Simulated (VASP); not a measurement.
# MnAu2 (I4/mmm) in VASP: single point with PBEsol

Aim: the single point of MnAu2 with PBEsol.

Everything below comes from runs of VASP 6.6.1. Logs are shortened: lines on timing, memory, paths and dates and some standing lists are left out, and cuts for length are marked.

## (1) The cell of the first run

It takes space group I4/mmm (No. 139, tetragonal). The conventional cell has a = 3.342 Å, b = 3.342 Å, c = 8.596 Å, α = 90.00°, β = 90.00°, γ = 90.00°. Mn (site symmetry 4/mmm) has 10 Au at 2.74 to 2.91 Å and 4 Mn at 3.34 Å within 3.6 Å. Within 3.6 Å of Au (site symmetry 4mm) lie 5 Mn at 2.74 to 2.91 Å and 9 Au at 2.77 to 3.34 Å.

## (2) Single point, PBEsol, collinear spin, ferromagnetic start

The input, INCAR:

```
SYSTEM = MnAu2
PREC     = Accurate       ! precision mode
ENCUT    = 520            ! plane-wave cutoff, eV
EDIFF    = 1E-7           ! SCF threshold, eV
ISMEAR   = 0              ! smearing method
SIGMA    = 0.1            ! smearing width, eV
LREAL    = .False.        ! projectors in reciprocal space
LASPH    = .True.         ! aspherical terms in the spheres
NELM     = 150            ! most SCF steps
ALGO     = Normal         ! electronic algorithm
ISIF     = 2              ! what is computed and relaxed
LWAVE    = .False.        ! write WAVECAR
LCHARG   = .False.        ! write CHGCAR
ISPIN    = 2              ! spin polarisation
MAGMOM   = 4.15 0 0       ! initial moments
LORBIT   = 11             ! projections on sites
LMAXMIX  = 4              ! l up to which the mixer works
GGA      = PS             ! functional
NBANDS   = 28             ! bands
KPAR     = 4
```

The input, KPOINTS:

```
regular mesh
0
Gamma
  18 18 18
  0 0 0
```

The input, POSCAR:

```
MnAu2
1.0
   -1.6709053067      1.6709053067      4.2980465854
    1.6709053067     -1.6709053067      4.2980465854
    1.6709053067      1.6709053067     -4.2980465854
Mn Au
1 2
Direct
    0.0000000000      0.0000000000      0.0000000000
    0.3390466659      0.3390466659      0.0000000000
    0.6609533341      0.6609533341      0.0000000000
```

Potentials or basis: VASP PAW PBE potentials, release 64 (Mn_pv, Au).

Started as:

```sh
cat potpaw_PBE.64/Mn_pv/POTCAR potpaw_PBE.64/Au/POTCAR > POTCAR
mpirun -np 4 vasp_std > vasp.out
```

OUTCAR:

```text
SYSTEM = MnAu2
   PREC = Accurate
   ENCUT = 520
   EDIFF = 1E-7
   ISMEAR = 0
   LREAL = .False.
   LASPH = .True.
   NELM = 150
   ISIF = 2
   ISPIN = 2
   LORBIT = 11
   GGA = PS

 ion  position               nearest neighbor table
   1  0.000  0.000  0.000-   3 2.74   3 2.74   3 2.74   2 2.74   3 2.74   2 2.74   2 2.74   2 2.74
                             2 2.91   3 2.91
   2  0.339  0.339  0.000-   1 2.74   1 2.74   1 2.74   1 2.74   3 2.77   3 2.82   3 2.82   3 2.82
                             3 2.82   1 2.91
   3  0.661  0.661  0.000-   1 2.74   1 2.74   1 2.74   1 2.74   2 2.77   2 2.82   2 2.82   2 2.82
                             2 2.82   1 2.91

  LATTYP: Found a body centered tetragonal cell.
 ALAT       =     3.3418106134
 C/A-ratio  =     2.5722861542

  Lattice vectors:

 A1 = (  -1.6709053067,   1.6709053067,   4.2980465854)
 A2 = (   1.6709053067,  -1.6709053067,   4.2980465854)
 A3 = (   1.6709053067,   1.6709053067,  -4.2980465854)

Analysis of symmetry for initial positions (statically):
=====================================================================
 Subroutine PRICEL returns:
 Original cell was already a primitive cell.

 Routine SETGRP: Setting up the symmetry group for a
 body centered tetragonal supercell.

 Subroutine GETGRP returns: Found 16 space group operations
 (whereof 16 operations were pure point group operations)
 out of a pool of 16 trial point group operations.

The static configuration has the point symmetry D_4h.

Analysis of symmetry for dynamics (positions and initial velocities):
=====================================================================
 Subroutine PRICEL returns:
 Original cell was already a primitive cell.

 Routine SETGRP: Setting up the symmetry group for a
 body centered tetragonal supercell.

 Subroutine GETGRP returns: Found 16 space group operations
 (whereof 16 operations were pure point group operations)
 out of a pool of 16 trial point group operations.

The dynamic configuration has the point symmetry D_4h.

Analysis of structural, dynamic, and magnetic symmetry:
=====================================================================
 Subroutine PRICEL returns:
 Original cell was already a primitive cell.

 Routine SETGRP: Setting up the symmetry group for a
 body centered tetragonal supercell.

 Subroutine GETGRP returns: Found 16 space group operations
 (whereof 16 operations were pure point group operations)
 out of a pool of 16 trial point group operations.

The overall configuration has the point symmetry D_4h.

 Subroutine INISYM returns: Found 16 space group operations
 (whereof 16 operations are pure point group operations),
 and found     1 'primitive' translations

----------------------------------------------------------------------------------------

                                     Primitive cell

  volume of cell :      47.9993

  direct lattice vectors                    reciprocal lattice vectors
    -1.670905307  1.670905307  4.298046585     0.000000000  0.299238980  0.116331917
     1.670905307 -1.670905307  4.298046585     0.299238980  0.000000000  0.116331917
     1.670905307  1.670905307 -4.298046585     0.299238980  0.299238980  0.000000000

  length of vectors
     4.904799031  4.904799031  4.904799031     0.321056198  0.321056198  0.423187824

  position of ions in fractional coordinates (direct lattice)
     0.000000000  0.000000000  0.000000000
     0.339046666  0.339046666  0.000000000
     0.660953334  0.660953334  0.000000000

  ion indices of the primitive-cell ions
   primitive index   ion index
                 1           1
                 2           2
                 3           3

----------------------------------------------------------------------------------------

 KPOINTS: regular mesh

Automatic generation of k-mesh.
 Grid dimensions read from file:
 generate k-points for:   18   18   18

 Generating k-lattice:

  Cartesian coordinates                     Fractional coordinates (reciprocal lattice)
     0.000000000  0.016624388  0.006462884     0.055555556  0.000000000 -0.000000000
     0.016624388  0.000000000  0.006462884     0.000000000  0.055555556 -0.000000000
     0.016624388  0.016624388  0.000000000     0.000000000  0.000000000  0.055555556

  Length of vectors
     0.017836455  0.017836455  0.023510435

  Shift w.r.t. Gamma in fractional coordinates (k-lattice)
     0.000000000  0.000000000  0.000000000

 Subroutine IBZKPT returns following result:
 ===========================================

 Found    480 irreducible k-points:

 Following reciprocal coordinates:
            Coordinates               Weight
  0.000000  0.000000  0.000000      1.000000
  0.055556  0.000000 -0.000000      8.000000
  0.111111  0.000000 -0.000000      8.000000
  0.166667  0.000000  0.000000      8.000000
  0.222222  0.000000  0.000000      8.000000
  0.277778 -0.000000  0.000000      8.000000
[... 16 lines left out ...]
 -0.277778  0.055556 -0.000000     16.000000
 -0.222222  0.055556  0.000000     16.000000
 [... further k-points ...]
   k-points           NKPTS =    480   k-points in BZ     NKDIM =    480   number of bands    NBANDS=     28
   number of dos      NEDOS =    301   number of ions     NIONS =      3
   total plane-waves  NPLWV =  46656
   dimension x,y,z NGX =    36 NGY =   36 NGZ =   36
   dimension x,y,z NGXF=    72 NGYF=   72 NGZF=   72
   ions per type =               1   2
   NGX,Y,Z   is equivalent  to a cutoff of  12.20, 12.20, 12.20 a.u.
   NGXF,Y,Z  is equivalent  to a cutoff of  24.40, 24.40, 24.40 a.u.
 SYSTEM =  MnAu2
   PREC   = accura    normal or accurate (medium, high low for compatibility)
   ISTART =      0    job   : 0-new  1-cont  2-samecut
   ICHARG =      2    charge: 1-file 2-atom 10-const
   ISPIN  =      2    spin polarized calculation?
   LNONCOLLINEAR =      F non collinear calculations
   LSORBIT =      F    spin-orbit coupling
   LASPH  =      T    aspherical Exc in radial PAW
   ENCUT  =  520.0 eV  38.22 Ry    6.18 a.u.   9.12  9.12  9.12*2*pi/ulx,y,z
   NELM   =    150;   NELMIN=  2; NELMDL= -5     # of ELM steps
   EDIFF  = 0.1E-06   stopping-criterion for ELM
   LREAL  =      F    real-space projection
   EDIFFG = 0.1E-05   stopping-criterion for IOM
   NSW    =      0    number of steps for IOM
   IBRION =     -1    ionic relax: 0-MD 1-quasi-New 2-CG
   NFREE  =      0    steps in history (QN), initial steepest desc. (CG)
   ISIF   =      2    stress and relaxation
   ISYM   =      2    0-nonsym 1-usesym 2-fastsym
   POTIM  = 0.5000    time-step for ionic-motion
   TEBEG  =    0.0;   TEEND  =   0.0 temperature during run
   PSTRESS=    0.0 pullay stress
   NELECT =      35.0000    total number of electrons
   NUPDOWN=      -1.0000    fix difference up-down
   EMIN   =  10.00;   EMAX   =-10.00  energy-range for DOS
   EFERMI =   0.00;   METHOD = LEGACY
   ISMEAR =     0;   SIGMA  =   0.10  broadening in eV -4-tet -1-fermi 0-gaus
   EFERMI_NEDOS =   21; number of points for ismear=-14 and -15
   IALGO  =     38    algorithm
   IMIX   =      4    mixing-type and parameters
     AMIX     =   0.40;   BMIX     =  1.00
     AMIX_MAG =   1.60;   BMIX_MAG =  1.00
  volume/ion in A,a.u.               =      16.00       107.97
  Fermi-wavevector in a.u.,A,eV,Ry     =   1.473508  2.784527 29.541332  2.171227
  Thomas-Fermi vector in A             =   2.588393
   LORBIT       =     11    0 simple, 1 ext, 2 COOP (PROOUT), +10 PAW based schemes
   GGA     = PS    functional components
   LHFCALC =     F    Hartree Fock is set to
   AEXX    =    0.0000 exact exchange contribution
   IVDW    =     0    specifies the selected vdW correction
   LEPSILON=     F    determine dielectric tensor
   LRPA    =     F    only Hartree local field effects (RPA)
 spin polarized calculation
 Gauss-broadening in eV      SIGMA  =   0.10
  energy-cutoff  :      520.00
  volume of cell :       48.00
 maximum number of plane-waves:      1307
   NGX = 19   NGY = 19   NGZ = 19

 number of electron      35.0000007 magnetization       3.9511945

 Free energy of the ion-electron system (eV)
  ---------------------------------------------------
  ext. energy  EPLUGINS =         0.00000000
  ---------------------------------------------------
  free energy    TOTEN  =       -17.73919611 eV

  energy without entropy =      -17.73485170  energy(sigma->0) =      -17.73702390

 E-fermi :   9.1517     XC(G=0): -12.7799

 val. band max:        9.1481610492   @ k =   0.3889   0.1667   0.1111
 cond. band min:       9.1517831850   @ k =  -0.1111  -0.3333   0.1111
 fundamental gap:      0.0036221359
 Fermi energy:         9.1517010707

 spin component 1

 k-point     1 :       0.0000    0.0000    0.0000
  band No.  band energies     occupation
      1     -40.6974      1.00000
      2     -40.6974      1.00000
      3     -40.6756      1.00000
      4      -0.6196      1.00000
      5       3.0447      1.00000
      6       3.1862      1.00000
[... 20 lines left out ...]
     27      20.4370      0.00000
     28      21.4247      0.00000

 k-point     2 :       0.0556    0.0000   -0.0000
  band No.  band energies     occupation
      1     -40.6979      1.00000
      2     -40.6974      1.00000
      3     -40.6756      1.00000
      4      -0.5610      1.00000
      5       3.0450      1.00000
      6       3.1976      1.00000
[... 674 lines left out ...]
 k-point    24 :      -0.2222    0.0556    0.0000
  band No.  band energies     occupation
      1     -40.7036      1.00000
      2     -40.6975      1.00000
      3     -40.6750      1.00000
      4       0.2705      1.00000
      5       2.9328      1.00000
      6       3.2311      1.00000
[... 20 lines left out ...]
     27      22.6479      0.00000
     28      23.8944      0.00000

 [... further k-points ...]

 spin component 2

 k-point     1 :       0.0000    0.0000    0.0000
  band No.  band energies     occupation
      1     -36.6927      1.00000
      2     -36.6897      1.00000
      3     -36.6897      1.00000
      4      -0.4376      1.00000
      5       3.0514      1.00000
      6       3.2678      1.00000
[... 20 lines left out ...]
     27      21.3351      0.00000
     28      22.5043      0.00000

 k-point     2 :       0.0556    0.0000   -0.0000
  band No.  band energies     occupation
      1     -36.6926      1.00000
      2     -36.6903      1.00000
      3     -36.6897      1.00000
      4      -0.3793      1.00000
      5       3.0598      1.00000
      6       3.2809      1.00000
[... 674 lines left out ...]
 k-point    24 :      -0.2222    0.0556    0.0000
  band No.  band energies     occupation
      1     -36.6975      1.00000
      2     -36.6919      1.00000
      3     -36.6898      1.00000
      4       0.4456      1.00000
      5       3.0266      1.00000
      6       3.4543      1.00000
[... 20 lines left out ...]
     27      22.8543      0.00000
     28      24.2607      0.00000

 [... further k-points ...]

------------------------ aborting loop because EDIFF is reached ----------------------------------------

  FORCE on cell =-STRESS in cart. coord.  units (eV):
  Direction    XX          YY          ZZ          XY          YZ          ZX
  --------------------------------------------------------------------------------------
  -------------------------------------------------------------------------------------
  Total       -0.0445488     -0.0445488     -0.0359037      0.0000000      0.0000000      0.0000000
  in kB       -1.4870044     -1.4870044     -1.1984351      0.0000000      0.0000000      0.0000000
  external PRESSURE =      -1.3908146 kB  Pullay stress =       0.0000000 kB

 VOLUME and BASIS-vectors are now :
 -----------------------------------------------------------------------------
  energy-cutoff  :      520.00
  volume of cell :       48.00
      direct lattice vectors                 reciprocal lattice vectors
    -1.670905307  1.670905307  4.298046585     0.000000000  0.299238980  0.116331917
     1.670905307 -1.670905307  4.298046585     0.299238980  0.000000000  0.116331917
     1.670905307  1.670905307 -4.298046585     0.299238980  0.299238980  0.000000000

 POSITION                                       TOTAL-FORCE (eV/Angst)
 -----------------------------------------------------------------------------------
      0.00000      0.00000      0.00000        -0.000000     -0.000000     -0.000000
      0.00000      0.00000      2.91448         0.000000      0.000000     -0.003716
      0.00000      0.00000      5.68162        -0.000000     -0.000000      0.003716
 -----------------------------------------------------------------------------------
    total drift:                               -0.000000     -0.000000     -0.000000

  FREE ENERGIE OF THE ION-ELECTRON SYSTEM (eV)
  ---------------------------------------------------
  free  energy   TOTEN  =       -17.7391961065 eV

  energy  without entropy=      -17.7348517001  energy(sigma->0) =      -17.73702390

 total charge

# of ion       s       p       d       tot
------------------------------------------
    1        0.272   6.223   4.960  11.455
    2        0.630   0.428   8.682   9.740
    3        0.630   0.428   8.682   9.740
--------------------------------------------------
tot          1.532   7.080  22.323  30.936

 magnetization (x)

# of ion       s       p       d       tot
------------------------------------------
    1        0.024   0.015   3.740   3.779
    2       -0.034  -0.028   0.095   0.034
    3       -0.034  -0.028   0.095   0.034
--------------------------------------------------
tot         -0.044  -0.040   3.931   3.847
```

It took 4.8 min on 4 MPI ranks of Intel Xeon Platinum 8488C (Sapphire Rapids), shared host; peak memory 0.98 GiB.

Results:

- Free energy: -17.7392 eV
- Pressure: -0.1 GPa
- Largest force: 0.004 eV/Å
- Net moment: 3.95 μB per cell
- Site moments: Mn +3.78; Au +0.03 μB
- Valence electrons inside the program's atomic spheres: Mn 11.46; Au 9.74

Forces on the atoms (eV/Å):
```
Mn   0.000  0.000  0.000
Au   0.000  0.000 -0.004
Au   0.000  0.000  0.004
```

Caveat: the PAW data sets were made with another functional, which shifts forces and pressure a little; spin-orbit coupling is left out, which moves the levels of the heavy elements.
